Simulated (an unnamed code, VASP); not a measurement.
## SnO2 (Cassiterite) in two plane-wave programs

Aim: how closely do two programs agree when they are given the same cell, functional and k mesh? The cell is taken from a series of runs on this material, whose earlier steps may have relaxed, scaled, displaced or heated it; both programs get it as it stands.

Main program and level: unnamed code; plane waves, with VASP 6.6.1 beside it; LDA.

## (1) The structure

It takes space group P4_2/mnm (No. 136, tetragonal). The conventional cell has a = 4.738 Å, b = 4.738 Å, c = 3.187 Å, α = 90.00°, β = 90.00°, γ = 90.00°. Nearest to Sn lie 6 O at 2.05 to 2.06 Å. O has 3 Sn at 2.05 to 2.06 Å nearest. Farther neighbours and most contacts between anions are not listed.

## (2) VASP: zone-centre phonons, LDA

Second derivatives magnify differences that forces hide, and they need a tight electronic threshold.

Lines of VASP's logs that name or quote its potential files are left out.

Input file INCAR:

```
SYSTEM = SnO2
PREC = Accurate
ENCUT = 600
EDIFF = 1E-08
NELM = 120
ISMEAR = 0
SIGMA = 0.01
LREAL = .FALSE.
ALGO = Normal
GGA = PW92
NBANDS = 32
LORBIT = 11
LWAVE = .FALSE.
LCHARG = .FALSE.
ISIF = 2
IBRION = 8
LEPSILON = .TRUE.
LASPH = .TRUE.
GGA_COMPAT = .FALSE.
EFERMI = MIDGAP
KPAR = 2
```

Input file POSCAR:

```
SnO2
1.0
    4.7380000000      0.0000000000      0.0000000000
    0.0000000000      4.7380000000      0.0000000000
    0.0000000000      0.0000000000      3.1865000000
Sn O
2 4
Direct
    0.0000000000      0.0000000000      0.0000000000
    0.5000000000      0.5000000000      0.5000000000
    0.3060852451      0.3060852451      0.0000000000
    0.1939147549      0.8060852451      0.5000000000
    0.6939147549      0.6939147549      0.0000000000
    0.8060852451      0.1939147549      0.5000000000
```

Input file KPOINTS:

```
Automatic mesh
0
Gamma
6 6 8
0 0 0
```

The projector-augmented-wave data sets are Sn_d and O (LDA family, release 64).

Command:

```
$ mpirun -np 2 vasp_std
```

Numbers of over 12 decimals in the logs are rounded to 6 here.

What it wrote:

```text
[banner, memory and clock lines left out]
running    2 mpi-ranks, on    1 nodes
 distrk:  each k-point on    1 cores,    2 groups
 distr:  one band on    1 cores,    1 groups

 POSCAR found type information on POSCAR SnO
 POSCAR found :  2 types and       6 ions
|                                                                             |
|               ----> ADVICE to this user running VASP <----                  |
|                                                                             |
|     You enforced a specific xc type in the INCAR file but a different       |
|     [... a line on the potential file left out ...]
|     I HOPE YOU KNOW WHAT YOU ARE DOING!                                     |
|                                                                             |

 LDA part: xc-table for (Slater(with rela. corr.)+PW92), standard interpolation
 POSCAR, INCAR and KPOINTS ok, starting setup
 FFT: planning ... GRIDC
 FFT: planning ... GRID_SOFT
 FFT: planning ... GRID
 WAVECAR not read
 entering main loop
       N       E                     dE             d eps       ncg     rms          rms(c)
DAV:   1     0.673982660257E+03    0.67398E+03   -0.28409E+04  3536   0.280E+03
DAV:   2     0.564349800659E+02   -0.61755E+03   -0.59207E+03  3520   0.717E+02
DAV:   3    -0.431972908297E+02   -0.99632E+02   -0.97855E+02  3600   0.231E+02
DAV:   4    -0.483500754577E+02   -0.51528E+01   -0.51279E+01  3872   0.575E+01
DAV:   5    -0.485083973629E+02   -0.15832E+00   -0.15824E+00  4000   0.104E+01    0.158E+01
DAV:   6    -0.423814784333E+02    0.61269E+01   -0.22103E+01  5240   0.704E+01    0.616E+00
DAV:   7    -0.424176150883E+02   -0.36137E-01   -0.21044E+00  3712   0.844E+00    0.325E+00
DAV:   8    -0.423409470959E+02    0.76668E-01   -0.29349E-01  4984   0.524E+00    0.748E-01
DAV:   9    -0.423241723865E+02    0.16775E-01   -0.66999E-02  5072   0.382E+00    0.134E-01
DAV:  10    -0.423243175696E+02   -0.14518E-03   -0.46137E-03  4600   0.594E-01    0.478E-02
DAV:  11    -0.423243221364E+02   -0.45667E-05   -0.24374E-04  5136   0.213E-01    0.219E-02
DAV:  12    -0.423243257454E+02   -0.36090E-05   -0.25019E-05  4656   0.466E-02    0.154E-02
DAV:  13    -0.423243217071E+02    0.40382E-05   -0.14754E-05  5112   0.480E-02    0.162E-03
DAV:  14    -0.423243218215E+02   -0.11440E-06   -0.14958E-06  3816   0.955E-03    0.858E-04
DAV:  15    -0.423243218262E+02   -0.46193E-08   -0.68900E-08  4264   0.209E-03
   1 F= -.42324322E+02 E0= -.42324322E+02  d E =0.000000E+00
 Linear response reoptimize wavefunctions to high precision
DAV:   1    -0.423243218232E+02    0.29377E-08   -0.17862E-08  3656   0.161E-03
DAV:   2    -0.423243218233E+02   -0.81855E-10   -0.12251E-09  2392   0.237E-04
DAV:   3    -0.423243218233E+02    0.50932E-10   -0.18004E-10  2328   0.111E-04
 Linear response G [H, r] |phi>, progress :
  Direction:   1
       N       E                     dE             d eps       ncg     rms
RMM:   1    -0.132438634310E+03   -0.13244E+03    0.14234E+03  3943   0.338E+02
RMM:   2    -0.162340304910E+03   -0.29902E+02   -0.91352E+01  5771   0.686E+01
RMM:   3    -0.164353881697E+03   -0.20136E+01   -0.19933E+00  6034   0.163E+01
RMM:   4    -0.164880080440E+03   -0.52620E+00   -0.32239E-02  6286   0.420E+00
RMM:   5    -0.164937349712E+03   -0.57269E-01   -0.36643E-02  6284   0.145E+00
RMM:   6    -0.164944072874E+03   -0.67232E-02   -0.10767E-02  6397   0.528E-01
RMM:   7    -0.164944724684E+03   -0.65181E-03   -0.20479E-03  6405   0.205E-01
RMM:   8    -0.164945207913E+03   -0.48323E-03   -0.90375E-04  6512   0.725E-02
RMM:   9    -0.164945112784E+03    0.95130E-04    0.79522E-04  6600   0.298E-02
RMM:  10    -0.164945176874E+03   -0.64091E-04   -0.21625E-04  6618   0.132E-02
RMM:  11    -0.164945120199E+03    0.56676E-04    0.10354E-04  6455   0.693E-03
RMM:  12    -0.164945064555E+03    0.55643E-04    0.10141E-03  6290   0.484E-03
RMM:  13    -0.164945108946E+03   -0.44391E-04    0.78275E-05  5726   0.407E-03
RMM:  14    -0.164945035325E+03    0.73621E-04    0.10888E-03  5422   0.378E-03
RMM:  15    -0.164944964015E+03    0.71310E-04    0.16378E-03  5095   0.366E-03
RMM:  16    -0.164944840413E+03    0.12360E-03    0.32496E-03  4959   0.363E-03
RMM:  17    -0.164945040585E+03   -0.20017E-03    0.10812E-03  4852   0.362E-03
 Linear response G [H, r] |phi>, progress :
  Direction:   2
       N       E                     dE             d eps       ncg     rms
 LRF_COMMUTATOR internal error: the vector H(1)-e(1) S(1) |phi(0)> is not orthog
 onal to |phi(0)> (-1.730312381533727E-004,-3.001868027698203E-013)
 LRF_COMMUTATOR internal error: the vector H(1)-e(1) S(1) |phi(0)> is not orthog
 onal to |phi(0)> (1.730310839438201E-004,3.708845025800905E-013)
 LRF_COMMUTATOR internal error: the vector H(1)-e(1) S(1) |phi(0)> is not orthog
 onal to |phi(0)> (1.058849421796682E-004,-5.207292930187180E-014)
[...]
RMM:  13    -0.693444011488E+00   -0.17993E-06    0.22021E-06  6670   0.185E-04    0.395E-06
 change of polarisation eV/A/(eV/A) component  1 :     1.328    -0.033    -0.074
 dielectric tensor                  component  1 :     4.359    -0.084    -0.187
 Linear response to external field, progress :
  Direction:   2
       N       E                     dE             d eps       ncg     rms          rms(c)
[...]
RMM:   3    -0.220563954404E+00    0.87364E-03   -0.17985E-03 11945   0.271E-01    0.745E-02
RMM:   4    -0.219548692992E+00    0.10153E-02   -0.57486E-04 12204   0.138E-01    0.210E-02
RMM:   5    -0.219443112601E+00    0.10558E-03   -0.37785E-05 12792   0.380E-02    0.136E-02
RMM:   6    -0.219470978485E+00   -0.27866E-04   -0.20254E-05 12525   0.116E-02    0.414E-03
RMM:   7    -0.219483228740E+00   -0.12250E-04    0.29497E-06 12789   0.364E-03    0.117E-03
RMM:   8    -0.219486098098E+00   -0.28694E-05    0.25004E-06 12923   0.124E-03    0.578E-04
RMM:   9    -0.219489370079E+00   -0.32720E-05    0.75154E-07 12886   0.590E-04    0.858E-05
RMM:  10    -0.219489714683E+00   -0.34460E-06   -0.26550E-07 13154   0.245E-04    0.321E-05
RMM:  11    -0.219489823483E+00   -0.10880E-06    0.45764E-07 13523   0.133E-04    0.752E-06
RMM:  12    -0.219489904775E+00   -0.81292E-07    0.19845E-08 13396   0.955E-05    0.250E-06
RMM:  13    -0.219489895307E+00    0.94674E-08    0.12496E-07 13649   0.814E-05    0.527E-07
RMM:  14    -0.219489892140E+00    0.31672E-08    0.12200E-07 12859   0.763E-05    0.332E-07
RMM:  15    -0.219489892957E+00   -0.81709E-09    0.12197E-07 10795   0.744E-05    0.129E-07
RMM:  16    -0.219489895490E+00   -0.25333E-08    0.10595E-07 10307   0.737E-05    0.458E-08
 first order change of Fermi-energy   0.28037E-05
 force on displaced ion       1 direction 1 : -24.291   0.620   0.000
 Born effective charge ion    1 direction 1 :   4.074   0.442   0.000
 Linear response progress:
  Degree of freedom:   2/  4
       N       E                     dE             d eps       ncg     rms          rms(c)
RMM:   1    -0.203644728251E+00   -0.20364E+00    0.21185E+00  5531   0.148E+01
RMM:   2    -0.210755196884E+00   -0.71105E-02   -0.21595E-02  7216   0.101E+00    0.101E-01
RMM:   3    -0.210446242658E+00    0.30895E-03   -0.16785E-03  7767   0.231E-01    0.557E-02
RMM:   4    -0.210066180685E+00    0.38006E-03   -0.41719E-04  8049   0.713E-02    0.236E-02
RMM:   5    -0.209961994427E+00    0.10419E-03    0.89914E-05  8294   0.238E-02    0.901E-03
RMM:   6    -0.209984078990E+00   -0.22085E-04    0.28023E-05  8179   0.791E-03    0.101E-03
RMM:   7    -0.209989927987E+00   -0.58490E-05    0.28342E-05  8407   0.259E-03    0.205E-04
RMM:   8    -0.209991619025E+00   -0.16910E-05    0.23407E-05  8315   0.100E-03    0.132E-04
RMM:   9    -0.209993660196E+00   -0.20412E-05    0.37918E-06  8505   0.461E-04    0.334E-05
RMM:  10    -0.209993723738E+00   -0.63542E-07    0.18572E-06  8800   0.257E-04    0.290E-05
RMM:  11    -0.209993869372E+00   -0.14563E-06    0.10894E-06  8618   0.171E-04    0.794E-06
RMM:  12    -0.209993883203E+00   -0.13830E-07    0.60931E-07  8952   0.127E-04    0.201E-06
RMM:  13    -0.209993900881E+00   -0.17678E-07    0.35402E-07  8712   0.104E-04    0.184E-06
RMM:  14    -0.209993908091E+00   -0.72108E-08    0.13926E-07  8695   0.907E-05    0.106E-06
RMM:  15    -0.209993908588E+00   -0.49688E-09    0.12837E-07  7544   0.816E-05    0.704E-07
RMM:  16    -0.209993913077E+00   -0.44883E-08    0.44463E-08  7065   0.761E-05    0.691E-07
 first order change of Fermi-energy  -0.96132E-04
 force on displaced ion       1 direction 3 :   0.000  -0.000 -20.318
 Born effective charge ion    1 direction 3 :   0.000   0.000   4.452
 Linear response progress:
  Degree of freedom:   3/  4
       N       E                     dE             d eps       ncg     rms          rms(c)
RMM:   1    -0.377959268555E+00   -0.37796E+00    0.23418E-01 13078   0.335E+00
RMM:   2    -0.365567949998E+00    0.12391E-01   -0.10043E-02 10274   0.988E-01    0.172E-01
RMM:   3    -0.367401416617E+00   -0.18335E-02   -0.22360E-03 11590   0.299E-01    0.882E-02
RMM:   4    -0.368709484709E+00   -0.13081E-02   -0.71665E-04 11738   0.144E-01    0.246E-02
RMM:   5    -0.368866845892E+00   -0.15736E-03   -0.61566E-06 12023   0.343E-02    0.126E-02
RMM:   6    -0.368890726806E+00   -0.23881E-04   -0.66968E-06 11289   0.135E-02    0.241E-03
RMM:   7    -0.368889590865E+00    0.11359E-05   -0.98019E-07 12099   0.432E-03    0.921E-04
RMM:   8    -0.368886461760E+00    0.31291E-05   -0.59969E-07 11385   0.168E-03    0.365E-04
RMM:   9    -0.368885165940E+00    0.12958E-05    0.83016E-07 12272   0.706E-04    0.147E-04
RMM:  10    -0.368885520218E+00   -0.35428E-06    0.18926E-07 12015   0.308E-04    0.398E-05
RMM:  11    -0.368885451043E+00    0.69176E-07    0.22260E-07 12905   0.145E-04    0.106E-05
RMM:  12    -0.368885430098E+00    0.20945E-07    0.15902E-07 12780   0.930E-05    0.363E-06
RMM:  13    -0.368885455077E+00   -0.24979E-07    0.12240E-07 13164   0.744E-05    0.118E-06
RMM:  14    -0.368885459426E+00   -0.43489E-08    0.84778E-08 12765   0.675E-05    0.546E-07
 first order change of Fermi-energy   0.18427E+00
 force on displaced ion       3 direction 1 : -13.557  -9.877   0.000
 Born effective charge ion    3 direction 1 :  -2.038  -0.695   0.000
 Linear response progress:
  Degree of freedom:   4/  4
       N       E                     dE             d eps       ncg     rms          rms(c)
RMM:   1    -0.365683887894E+00   -0.36568E+00    0.25454E-01 11362   0.336E+00
RMM:   2    -0.352045813024E+00    0.13638E-01   -0.79581E-03  9151   0.917E-01    0.167E-01
RMM:   3    -0.353961333760E+00   -0.19155E-02   -0.16963E-03 10385   0.254E-01    0.861E-02
RMM:   4    -0.355522666222E+00   -0.15613E-02   -0.64394E-04 10286   0.135E-01    0.181E-02
RMM:   5    -0.355501166225E+00    0.21500E-04   -0.18997E-05 10813   0.257E-02    0.746E-03
RMM:   6    -0.355449179560E+00    0.51987E-04   -0.11183E-06 10608   0.808E-03    0.122E-03
RMM:   7    -0.355464890815E+00   -0.15711E-04    0.12296E-07 10878   0.233E-03    0.541E-04
RMM:   8    -0.355460101287E+00    0.47895E-05   -0.35052E-07 10921   0.786E-04    0.131E-04
RMM:   9    -0.355459288405E+00    0.81288E-06    0.39436E-09 11247   0.283E-04    0.518E-05
RMM:  10    -0.355459564798E+00   -0.27639E-06   -0.67523E-08 11301   0.135E-04    0.101E-05
RMM:  11    -0.355459514882E+00    0.49915E-07   -0.31234E-08 11709   0.893E-05    0.214E-06
RMM:  12    -0.355459537846E+00   -0.22964E-07   -0.10404E-07 11540   0.742E-05    0.861E-07
RMM:  13    -0.355459537367E+00    0.47955E-09   -0.95567E-08 10694   0.689E-05    0.250E-07
 first order change of Fermi-energy   0.22967E-03
 force on displaced ion       3 direction 3 :  -0.001  -0.001 -13.230
 Born effective charge ion    3 direction 3 :   0.000   0.000  -2.228
 Born effective charges drift removed
 Linear response finished
```

Hardware: 2 MPI ranks of AMD EPYC 7R43 (Zen 3), shared host.

(Part 1 of 3 ends here.)

[Lines on the potential files, build, host, timing and source positions are cut from VASP's logs without a mark.]

[Logs are printed without paths, hosts, clocks, repeated set-up lines and the standing remarks that a program may print on its own settings, such as how far it seeks lower states.]

[Hosts, paths, dates, database ids (printed as entryN), source tags and the programs' standing remarks are cut or masked in the printed files.]

[VASP runs that did not converge can be left out without a line of their own.]
